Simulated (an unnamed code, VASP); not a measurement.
# BeTe in two plane-wave programs, part 2 of 2

Wanted: the spread between two codes on one cell, functional and k mesh. The cell is taken from a series of runs on this material, whose earlier steps may have relaxed, scaled, displaced or heated it; both programs get it as it stands.

VASP 6.6.1 and the unnamed code.

So far. Step 6 (VASP: single point, r2SCAN, pair 2): The run ends at a pressure of 2.94 GPa.

## Step 7: Comparison

What differs besides the data sets and the points named for the pairs above, as far as they apply: the data sets hold 18 valence electrons in the unnamed code (on its default PAW (the set named soft_2) files) and 8 in VASP. Total energies have different zeros and are not compared.

The two programs side by side:

```csv
quantity,unnamed code,VASP,difference
gap on the k mesh (eV),2.181,2.170,+0.010
```

A gap on the mesh is an upper bound, since the band edges may lie between its points.

## Step 8: VASP: single point, r2SCAN, pair 3

With cell and atoms fixed, the geometry can't cause a difference; cores, projectors, grids and the points listed under the comparison can. The cell compared in this pair holds 43.78 Å³, against 43.36 Å³ for the pair before.

Input file INCAR:

```
SYSTEM = BeTe
PREC = Accurate
ENCUT = 580
EDIFF = 1E-06
NELM = 120
ISMEAR = 0
SIGMA = 0.01
LREAL = .FALSE.
ALGO = Normal
METAGGA = R2SCAN
LASPH = .TRUE.
NBANDS = 10
LORBIT = 11
LWAVE = .FALSE.
LCHARG = .FALSE.
ISIF = 2
GGA_COMPAT = .FALSE.
EFERMI = MIDGAP
LMIXTAU = .TRUE.
KPAR = 2
```

Input file POSCAR:

```
BeTe
1.0
    0.0000000000      2.7700000000      2.8531000000
    2.7700000000      0.0000000000      2.8531000000
    2.7700000000      2.7700000000      0.0000000000
Te Be
1 1
Direct
    0.7500000000      0.7500000000      0.7500000000
    0.0000000000      0.0000000000      0.0000000000
```

Input file KPOINTS:

```
Automatic mesh
0
Gamma
8 8 8
0 0 0
```

Potentials, in the order of the species: Te and Be (PBE family, release 64).

Started as:

```bash
$ mpirun -np 2 vasp_std
```

Numbers of over 12 decimals in the logs are rounded to 6 here.

The log of the run:

```text
[... set-up lines as in an earlier step ...]
 entering main loop
       N       E                     dE             d eps       ncg     rms          rms(c)
DAV:   1    -0.261857355368E+01   -0.26186E+01   -0.36993E+03  1180   0.724E+02
DAV:   2    -0.307013935513E+02   -0.28083E+02   -0.26989E+02  1580   0.103E+02
DAV:   3    -0.317691209950E+02   -0.10677E+01   -0.10654E+01  1534   0.220E+01
DAV:   4    -0.317776759647E+02   -0.85550E-02   -0.85541E-02  1548   0.224E+00
[...]
DAV:  16    -0.306686677720E+02    0.10651E-05   -0.29161E-06  1266   0.143E-02    0.316E-02
DAV:  17    -0.306686725507E+02   -0.47787E-05   -0.65276E-06  1274   0.222E-02    0.568E-03
DAV:  18    -0.306686725957E+02   -0.44981E-07   -0.19000E-07   804   0.436E-03
   1 F= -.30668673E+02 E0= -.30668673E+02  d E =0.000000E+00
```

Parts of OUTCAR (step 8):

```text
  Total        0.8136837      0.8136837      0.2643275      0.0000000      0.0000000      0.0000000
  in kB       29.7755417     29.7755417      9.6726708      0.0000000      0.0000000      0.0000000
  external PRESSURE =      23.0745848 kB  Pullay stress =       0.0000000 kB

 POSITION                                       TOTAL-FORCE (eV/Angst)
 -----------------------------------------------------------------------------------
      4.15500      4.15500      4.27965         0.000000      0.000000     -0.000000
      0.00000      0.00000      0.00000        -0.000000     -0.000000      0.000000
 -----------------------------------------------------------------------------------
    total drift:                               -0.000000     -0.000000     -0.000000

  FREE ENERGIE OF THE ION-ELECTRON SYSTEM (eV)
  ---------------------------------------------------
  free  energy   TOTEN  =       -30.6686725957 eV

  energy  without entropy=      -30.6686725957  energy(sigma->0) =      -30.66867260

[... 1 part as in an earlier step ...]

[... 2 further parts left out ...]
[key lines of the parts left out:]
E-fermi :   6.3029
```

The run ends at a pressure of 2.31 GPa.

## Step 9: unnamed code: single point, r2SCAN, pair 3

The same cell, functional and mesh now go to the unnamed code, which takes its cutoff from its data sets.

The cell is taken from a series of runs on this material, whose earlier steps may have relaxed, scaled, displaced or heated it; both programs get it as it stands.

Input file input.yaml:

```yaml
crystal:
  lattice:
    - [0.0, 2.77, 2.8531]
    - [2.77, 0.0, 2.8531]
    - [2.77, 2.77, 0.0]
  atoms:
    - { symbol: Te, position: [0.75, 0.75, 0.75] }
    - { symbol: Be, position: [0.0, 0.0, 0.0] }
kpoints:
  mp_grid: { grid: [8, 8, 8] }
scf:
  occupations: { method: fixed }
hamiltonian:
  xc: r2scan
  pseudopotentials: { kind: paw }
output:
  optics:
    e_range: [0, 14]
    de: 0.05
    sigma: 0.1
    nscf_kmesh: { grid: [8, 8, 8] }
    bands: { spectra_wanted_up_to: 14 }
```

Started as:

```bash
$ dft run input.yaml --threads 4 --pin off --max-ram 8192MiB --backend cpu --events-out ev --progress --plain --runs-dir out
```

The log of the run:

```text
[...]
Crystal: 2 atoms, lattice volume = 43.783 Å³
Basis set: ecut = 500 eV, 1107 PW (Γ), exchange–correlation on 120×120×120 points (64 copies of the dense FFT grid, shifted against one another)
Bands: 13, of which v1, the nominal top of the filled ones, is band 9 counted from 1 (8 counted from 0)
Symmetry: 8 space group operations
[...]
k-points: 59 of 512 (time reversal used)
[...]
Fermi energy:    7.580614 eV
[...]
--- Band table (eV; the first three rows and the last of 59) ---
  k-point 0: bands = [... 5 lower, -5.4073, 7.4023, 7.5806, 7.5806, 11.5145, 11.5145, 11.5734, 12.1676]
  k-point 1: bands = [... 5 lower, -5.2455, 6.1643, 7.2017, 7.3485, 11.5673, 11.8856, 11.9315, 13.3661]
  k-point 2: bands = [... 5 lower, -4.7969, 4.0367, 6.7033, 6.9126, 11.3483, 12.4491, 12.4911, 15.3504]
  k-point 58: bands = [... 5 lower, -3.4465, 1.9582, 4.8494, 4.8494, 9.9673, 10.6623, 18.2365, 18.2365]
[key lines of the parts left out:]
SCF converged after 8 iterations
Free energy (F): -7089.074578 eV
```

Run time: 14 s. Hardware: 4 threads of Intel Xeon at 2.70GHz, shared host; peak memory 0.8 GiB.

## Step 10: Differences

What differs besides the data sets and the points named for the pairs above, as far as they apply: the data sets hold 18 valence electrons in the unnamed code (on its default PAW (the set named soft_2) files) and 8 in VASP. Total energies have different zeros and are not compared.

Both answers:

```csv
quantity,unnamed code,VASP,difference
gap on the k mesh (eV),2.164,2.155,+0.009
```

A gap on the mesh is an upper bound, since the band edges may lie between its points.

## Step 11: Results

```json
{
 "difference in gap on the k mesh (single point, r2SCAN, pair 1)": "0.011 eV",
 "difference in gap on the k mesh (single point, r2SCAN, pair 2)": "0.010 eV",
 "difference in gap on the k mesh (single point, r2SCAN, pair 3)": "0.0089 eV"
}
```

In words: The difference in gap on the k mesh is 0.011 eV (single point, r2SCAN, pair 1), within the 0.08 eV picked in this series as the mark of a large difference. The data sets hold unlike numbers of valence electrons (18 in the unnamed code and 8 in VASP), so part of the differences may come from the potentials. Such differences can come from data sets, numerical settings and the points named under the comparisons, not from the functional's error against experiment.

[Lines on the potential files, build, host, timing and source positions are cut from VASP's logs without a mark.]

[Logs are printed without paths, hosts, clocks, repeated set-up lines and the standing remarks that a program may print on its own settings, such as how far it seeks lower states.]

[Hosts, paths, dates, database ids (printed as entryN), source tags and the programs' standing remarks are cut or masked in the printed files.]

[VASP runs that did not converge can be left out without a line of their own.]
